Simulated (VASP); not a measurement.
**Co2Si: molecular dynamics**

Wanted: temperature and structure of Co2Si along a short trajectory. The start is a cell from a database of measured crystal structures.

Method: PBE, spin-polarised from a ferromagnetic start; plane waves and PAW (Co, Si), in VASP 6.6.1.

Report form: the programs' logs are mostly left out.

### Step 1. The structure

Symmetry: Pnma, No. 62, orthorhombic system. The conventional cell has a = 4.918 Å, b = 3.738 Å, c = 7.109 Å, α = 90.00°, β = 90.00°, γ = 90.00°. Nearest to Co lie 5 Si at 2.32 to 2.62 Å and 5 Co at 2.54 to 2.65 Å. Nearest to Co lie 5 Si at 2.34 to 2.57 Å and 5 Co at 2.50 to 2.59 Å. Si has 10 Co at 2.32 to 2.62 Å nearest. Farther neighbours are not listed.

Coordinates:

```cif
data_structure
_symmetry_space_group_name_H-M 'P 1'
_symmetry_Int_Tables_number 1
_cell_length_a 4.9180
_cell_length_b 3.7380
_cell_length_c 7.1090
_cell_angle_alpha 90.000
_cell_angle_beta 90.000
_cell_angle_gamma 90.000
_cell_volume 130.69
loop_
_atom_site_label
_atom_site_type_symbol
_atom_site_fract_x
_atom_site_fract_y
_atom_site_fract_z
_atom_site_occupancy
Co1 Co 0.32600 0.75000 0.93800 1
Co2 Co 0.67400 0.25000 0.06200 1
Co3 Co 0.17400 0.25000 0.43800 1
Co4 Co 0.82600 0.75000 0.56200 1
Co5 Co 0.46200 0.75000 0.28200 1
Co6 Co 0.53800 0.25000 0.71800 1
Co7 Co 0.03800 0.25000 0.78200 1
Co8 Co 0.96200 0.75000 0.21800 1
Si9 Si 0.79800 0.75000 0.88900 1
Si10 Si 0.20200 0.25000 0.11100 1
Si11 Si 0.70200 0.25000 0.38900 1
Si12 Si 0.29800 0.75000 0.61100 1
```

### Step 2. Relax the host

First cell and atoms are relaxed at a raised cutoff, so that later runs start from this functional's own cell.

Contents of INCAR:

```
SYSTEM = Co2Si
PREC = Normal
ENCUT = 350
EDIFF = 1E-05
NELM = 120
ISMEAR = 1
SIGMA = 0.15
LREAL = Auto
ALGO = Normal
GGA = PE
NBANDS = 72
ISPIN = 2
MAGMOM = 2 2 2 2 2 2 2 2 0 0 0 0
LASPH = .TRUE.
LMAXMIX = 4
LORBIT = 11
LWAVE = .FALSE.
LCHARG = .FALSE.
KPAR = 2
NCORE = 2
IBRION = 2
NSW = 40
ISIF = 3
EDIFFG = -0.03
POTIM = 0.4
```

Contents of POSCAR:

```
Co2Si
1.0
    4.9180000000      0.0000000000      0.0000000000
    0.0000000000      3.7380000000      0.0000000000
    0.0000000000      0.0000000000      7.1090000000
Co Si
8 4
Direct
    0.3260000000      0.7500000000      0.9380000000
    0.6740000000      0.2500000000      0.0620000000
    0.1740000000      0.2500000000      0.4380000000
    0.8260000000      0.7500000000      0.5620000000
    0.4620000000      0.7500000000      0.2820000000
    0.5380000000      0.2500000000      0.7180000000
    0.0380000000      0.2500000000      0.7820000000
    0.9620000000      0.7500000000      0.2180000000
    0.7980000000      0.7500000000      0.8890000000
    0.2020000000      0.2500000000      0.1110000000
    0.7020000000      0.2500000000      0.3890000000
    0.2980000000      0.7500000000      0.6110000000
```

Contents of KPOINTS:

```
Automatic mesh
0
Gamma
3 4 2
0 0 0
```

PAW data sets: Co and Si (PBE family, release 64).

Run with:

```console
mpirun -np 4 vasp_std
```

Elapsed: 2.6 min, on 4 MPI ranks of Intel Xeon 6975P-C (Granite Rapids), shared host; peak memory 0.63 GiB; 10 min of CPU time.

The magnetic state follows from one typed start and may not be the lowest. The k-mesh is coarse for a metal. The run keeps the 8 symmetry operations of its start, so it cannot find a distortion of lower symmetry.

The steps of the relaxation (22 of 24):

| step | energy less that of the first step (eV) | largest force (eV/Å) | pressure (GPa) | volume (Å³) |
| --- | --- | --- | --- | --- |
| 1 | 0.0000 | 0.2522 | -5.87 | 130.69 |
| 2 | -0.0329 | 0.1324 | 4.90 | 124.74 |
| 3 | -0.0678 | 0.1847 | 0.12 | 127.19 |
| 4 | -0.0678 | 0.1829 | -0.03 | 127.12 |
| 5 | -0.0588 | 0.1556 | 2.59 | 125.93 |
| 6 | -0.0677 | 0.1807 | 0.41 | 127.02 |
| 8 | -0.0754 | 0.1115 | 0.43 | 127.04 |
| 9 | -0.0777 | 0.0434 | -0.66 | 127.55 |
| 10 | -0.0777 | 0.0471 | -0.65 | 127.52 |
| 11 | -0.0793 | 0.0403 | -0.15 | 127.27 |
| 12 | -0.0793 | 0.0454 | -0.31 | 127.23 |
| 13 | -0.0791 | 0.0584 | 0.01 | 127.15 |
| 14 | -0.0793 | 0.0472 | 0.03 | 127.21 |
| 15 | -0.0793 | 0.0465 | -0.77 | 127.23 |
| 16 | -0.0764 | 0.0343 | 1.36 | 126.42 |
| 17 | -0.0793 | 0.0424 | 0.70 | 127.04 |
| 19 | -0.0793 | 0.0452 | 0.24 | 127.17 |
| 20 | -0.0793 | 0.0454 | 0.06 | 127.18 |
| 21 | -0.0793 | 0.0451 | 0.27 | 127.18 |
| 22 | -0.0793 | 0.0454 | 0.04 | 127.18 |
| 23 | -0.0793 | 0.0453 | 0.13 | 127.18 |
| 24 | -0.0798 | 0.0247 | 0.20 | 127.17 |

| conventional cell, symmetrised | before | after | change |
| --- | --- | --- | --- |
| a (Å) | 4.918 | 4.879 | -0.8 % |
| b (Å) | 3.738 | 3.706 | -0.9 % |
| c (Å) | 7.109 | 7.034 | -1.1 % |
| volume (Å³/atom) | 10.89 | 10.60 | -2.7 % |

The atoms that moved most (Å, as changes of fractional coordinates times the final cell):

| atom | dx | dy | dz | length |
| --- | --- | --- | --- | --- |
| Si9 | -0.006 | 0.000 | 0.030 | 0.031 |
| Si12 | -0.006 | 0.000 | -0.030 | 0.031 |
| Si11 | 0.006 | 0.000 | 0.030 | 0.031 |
| Si10 | 0.006 | 0.000 | -0.030 | 0.031 |
| Co2 | -0.001 | 0.000 | 0.017 | 0.017 |
| Co4 | 0.001 | 0.000 | 0.017 | 0.017 |
| Co3 | -0.001 | 0.000 | -0.017 | 0.017 |
| Co1 | 0.001 | 0.000 | -0.017 | 0.017 |

The relaxed structure:

```xyz
12
Lattice="4.8786 0.0000 0.0000 0.0000 3.7061 0.0000 0.0000 0.0000 7.0338" Properties=species:S:1:pos:R:3 pbc="T T T"
Co    1.5914    2.7796    6.5806
Co    3.2872    0.9265    0.4532
Co    0.8479    0.9265    3.0637
Co    4.0307    2.7796    3.9701
Co    2.2533    2.7796    1.9838
Co    2.6253    0.9265    5.0500
Co    0.1860    0.9265    5.5007
Co    4.6926    2.7796    1.5331
Si    3.8869    2.7796    6.2833
Si    0.9917    0.9265    0.7504
Si    3.4310    0.9265    2.7664
Si    1.4476    2.7796    4.2673
```

This step gave:

```yaml
electronic_cycles: 149
electrons: 88
free_energy_toten: -83.4946 eV
energy_at_zero_smearing: -83.4944 eV
fermi_energy: 11.61 eV
moment_of_the_cell_from_the_last_line_of_the_log: 2.331 μB
labelled_metallic_from_the_levels_on_this_mesh: yes
```

Spin moment in the PAW sphere by atom:

| atom | spin moment in the PAW sphere (μB) |
| --- | --- |
| Co1 | 0.264 |
| Co2 | 0.264 |
| Co3 | 0.264 |
| Co4 | 0.264 |
| Co5 | 0.370 |
| Co6 | 0.370 |
| Co7 | 0.370 |
| Co8 | 0.370 |
| Si9 | -0.018 |
| Si10 | -0.018 |
| Si11 | -0.018 |
| Si12 | -0.018 |

The run ended after 24 ionic steps, 0.080 eV below its first step, once forces and stress met EDIFFG = -0.03.

### Step 3. Molecular dynamics, ensemble langevin, n steps 90

System of this step: Co2Si. It takes space group Pnma (No. 62, orthorhombic). The conventional cell has a = 4.879 Å, b = 3.706 Å, c = 7.034 Å, α = 90.00°, β = 90.00°, γ = 90.00°. Nearest to Co lie 5 Si at 2.29 to 2.60 Å and 5 Co at 2.53 to 2.62 Å. Nearest to Co lie 5 Si at 2.33 to 2.56 Å and 5 Co at 2.48 to 2.56 Å. Nearest to Si lie 10 Co at 2.29 to 2.60 Å. Farther neighbours are not listed.

Few k-points, a looser threshold and, at fixed cell, a modest cutoff make many steps affordable, at some cost in the accuracy of forces and more in that of pressure. The electronic smearing is set to the highest ionic temperature of the stage, and to no less than 300 K.

Contents of INCAR:

```
SYSTEM = Co2Si
PREC = Normal
ENCUT = 230
EDIFF = 1E-04
NELM = 120
ISMEAR = -1
SIGMA = 0.0259
LREAL = Auto
ALGO = Fast
GGA = PE
NBANDS = 143
ISPIN = 2
MAGMOM = 2 2 2 2 2 2 2 2 2 2 2 2 2 2 2 2 0 0 0 0 0 0 0 0
LASPH = .TRUE.
LMAXMIX = 4
LWAVE = .FALSE.
LCHARG = .FALSE.
NCORE = 4
IBRION = 0
NSW = 90
POTIM = 2
TEBEG = 100
TEEND = 100
ISYM = 0
ISIF = 2
NELMIN = 4
MAXMIX = 40
NBLOCK = 1
RANDOM_SEED = 801979 0 0
NWRITE = 1
MDALGO = 3
LANGEVIN_GAMMA = 10 10
```

Contents of POSCAR:

```
Co2Si
1.0
    4.8785854337      3.7060678467      0.0000000000
   -4.8785854337      3.7060678467      0.0000000000
    0.0000000000      0.0000000000      7.0337798781
Co Si
16 8
Direct
    0.5380999046      0.2119000954      0.9355678024
    0.0380999046      0.7119000954      0.9355678024
    0.4619000954      0.7880999046      0.0644321976
    0.9619000954      0.2880999046      0.0644321976
    0.2119000954      0.0380999046      0.4355678024
    0.7119000954      0.5380999046      0.4355678024
    0.7880999046      0.9619000954      0.5644321976
    0.2880999046      0.4619000954      0.5644321976
    0.6059396395      0.1440603606      0.2820396402
    0.1059396394      0.6440603605      0.2820396402
    0.3940603605      0.8559396394      0.7179603598
    0.8940603606      0.3559396394      0.7179603598
    0.1440603606      0.1059396394      0.7820396402
    0.6440603606      0.6059396395      0.7820396402
    0.8559396394      0.8940603606      0.2179603598
    0.3559396394      0.3940603606      0.2179603598
    0.7733634539      0.9766365461      0.8933082955
    0.2733634539      0.4766365461      0.8933082955
    0.2266365461      0.0233634539      0.1066917045
    0.7266365461      0.5233634539      0.1066917045
    0.4766365461      0.7733634539      0.3933082955
    0.9766365461      0.2733634539      0.3933082955
    0.5233634539      0.2266365461      0.6066917045
    0.0233634539      0.7266365461      0.6066917045
```

Contents of KPOINTS:

```
Automatic mesh
0
Gamma
2 2 2
0 0 0
```

Run with:

```console
mpirun -np 4 vasp_std
```

Run time: 13 min. Hardware: 4 MPI ranks; peak memory 0.8 GiB; 52 min of CPU time.

Rows from the run:

| time (fs) | T (K) | potential (meV/atom) |
| --- | --- | --- |
| 2.0 | 98 | 0.0 |
| 14.0 | 63 | 3.2 |
| 26.0 | 31 | 7.7 |
| 38.0 | 46 | 9.0 |
| 50.0 | 66 | 8.6 |
| 62.0 | 77 | 8.5 |
| 74.0 | 85 | 7.3 |
| 86.0 | 104 | 7.4 |
| 96.0 | 91 | 10.8 |
| 108.0 | 67 | 14.8 |
| 120.0 | 77 | 14.0 |
| 132.0 | 113 | 12.2 |
| 144.0 | 113 | 12.3 |
| 156.0 | 95 | 13.2 |
| 168.0 | 93 | 13.2 |
| 180.0 | 101 | 12.5 |

Mean square displacement at the end: Co 0.0039 Å², Si 0.0024 Å².

Positions (Å) and forces (eV/Å) at 180.0 fs:

```xyz
24
Lattice="4.879 3.706 0.000 -4.879 3.706 0.000 0.000 0.000 7.034" Properties=species:S:1:pos:R:3:forces:R:3 pbc="T T T"
Co    1.559    2.819    6.670    0.392   -0.006   -0.663
Co   -3.314    2.833    6.576    0.152   -0.468    0.145
Co   -1.593    4.693    0.525    0.176   -0.376   -0.367
Co    3.253    4.692    0.485    0.317   -0.142   -0.252
Co    0.953    0.953    3.061   -0.645    0.202    0.130
Co    0.858    4.672    3.090   -0.021    0.021    0.119
Co   -0.806    6.507    4.062   -0.186    0.046   -0.580
Co   -0.886    2.843    3.965    0.351   -0.248    0.357
Co    2.280    2.841    1.992   -0.039   -0.056    0.456
Co   -2.604    2.784    1.953   -0.076    0.203    0.440
Co   -2.316    4.706    5.092    0.589   -0.180    0.083
Co    2.628    4.627    5.042   -0.110    0.330    0.339
Co    0.150    0.935    5.545    0.011    0.485   -0.233
Co    0.236    4.614    5.557   -0.748    0.282   -0.042
Co   -0.208    6.589    1.558    0.450   -0.384    0.021
Co   -0.193    2.785    1.558    0.226    0.152   -0.205
Si   -0.982    6.489    6.337   -0.264    0.224    0.090
Si   -1.052    2.828    6.260    0.227   -0.058    0.398
Si    1.010    0.948    0.721   -0.258    0.182    0.491
Si    1.008    4.680    0.810   -0.341    0.145   -0.065
Si   -1.400    4.675    2.815   -0.440    0.270   -0.180
Si    3.456    4.676    2.838    0.220   -0.286   -0.336
Si    1.437    2.824    4.296   -0.245   -0.136   -0.045
Si   -3.429    2.821    4.281    0.259   -0.193   -0.102
```

This step gave:

```
electronic cycles                                 : 378
electrons                                         : 176
moment of the cell, from the last line of the log : 5.148 μB
mean temperature over the second half             : 94.69 K
mean potential energy over the second half        : -6.862 eV/atom
```

Second half of the stage. Table of pair distribution g(r) by r; read off at these points:

| r (Å) | Co-Co | Co-Si | Si-Si |
| --- | --- | --- | --- |
| 0.04 | 0 | 0 | 0 |
| 0.30 | 0 | 0 | 0 |
| 0.64 | 0 | 0 | 0 |
| 0.90 | 0 | 0 | 0 |
| 1.16 | 0 | 0 | 0 |
| 1.41 | 0 | 0 | 0 |
| 1.76 | 0 | 0 | 0 |
| 2.01 | 0 | 0 | 0 |
| 2.27 | 0 | 9.69 | 0 |
| 2.61 | 7.23 | 3.15 | 0 |
| 2.87 | 0 | 0 | 0 |
| 3.13 | 0 | 0.674 | 7.10 |
| 3.39 | 0.029 | 0 | 0 |
| 3.73 | 2.31 | 0 | 6.09 |
| 3.99 | 1.11 | 0.041 | 3.96 |
| 4.07 | 2.12 | 0.475 | 2.31 |
| 4.24 | 0 | 2.59 | 0 |
| 4.50 | 3.63 | 1.63 | 0 |
| 4.59 | 2.08 | 1.79 | 0 |
| 4.84 | 1.70 | 2.02 | 3.94 |
| 5.10 | 0.569 | 0.175 | 0 |
| 5.36 | 0.457 | 0.384 | 0 |
| 5.70 | 0.486 | 1.6 | 0.303 |
| 5.87 | 2.24 | 1.64 | 0.514 |
| 5.96 | 1.37 | 1.61 | 2.04 |

From every step, with the plain mean of all displacements taken off; figures from the saved frames alone differ a little. Table of mean square displacement by time:

| time (fs) | Co (Å²) | Si (Å²) |
| --- | --- | --- |
| 2.0 | 0 | 0 |
| 6.0 | 1.0e-4 | 2.0e-4 |
| 12.0 | 5.0e-4 | 8.0e-4 |
| 16.0 | 8.0e-4 | 0.0012 |
| 22.0 | 0.0012 | 0.0016 |
| 26.0 | 0.0015 | 0.0017 |
| 30.0 | 0.0017 | 0.0018 |
| 36.0 | 0.0019 | 0.0017 |
| 40.0 | 0.0019 | 0.0017 |
| 44.0 | 0.0019 | 0.0017 |
| 50.0 | 0.0017 | 0.0017 |
| 54.0 | 0.0016 | 0.0018 |
| 60.0 | 0.0014 | 0.0019 |
| 64.0 | 0.0014 | 0.0019 |
| 68.0 | 0.0014 | 0.0018 |
| 74.0 | 0.0015 | 0.0017 |
| 78.0 | 0.0017 | 0.0016 |
| 82.0 | 0.0019 | 0.0016 |
| 88.0 | 0.0024 | 0.002 |
| 92.0 | 0.0027 | 0.0025 |
| 98.0 | 0.0033 | 0.0033 |
| 102.0 | 0.0036 | 0.0037 |
| 106.0 | 0.0039 | 0.0041 |
| 112.0 | 0.0041 | 0.0046 |
| 116.0 | 0.0041 | 0.005 |
| 120.0 | 0.0041 | 0.0052 |
| 126.0 | 0.004 | 0.0052 |
| 130.0 | 0.004 | 0.0052 |
| 136.0 | 0.004 | 0.0048 |
| 140.0 | 0.0041 | 0.0045 |
| 144.0 | 0.0042 | 0.0042 |
| 150.0 | 0.0043 | 0.0035 |
| 154.0 | 0.0043 | 0.0031 |
| 158.0 | 0.0044 | 0.0027 |
| 164.0 | 0.0043 | 0.0023 |
| 168.0 | 0.0041 | 0.0022 |
| 174.0 | 0.004 | 0.0022 |
| 178.0 | 0.0039 | 0.0024 |

(Part 1 of 2 ends here.)

[Lines on the potential files, build, host, timing and source positions are cut from VASP's logs without a mark.]

[Logs are printed without paths, hosts, clocks, repeated set-up lines and the standing remarks that a program may print on its own settings, such as how far it seeks lower states.]

[Hosts, paths, dates, database ids (printed as entryN), source tags and the programs' standing remarks are cut or masked in the printed files.]

[Runs that stopped without an error message from VASP are left out.]
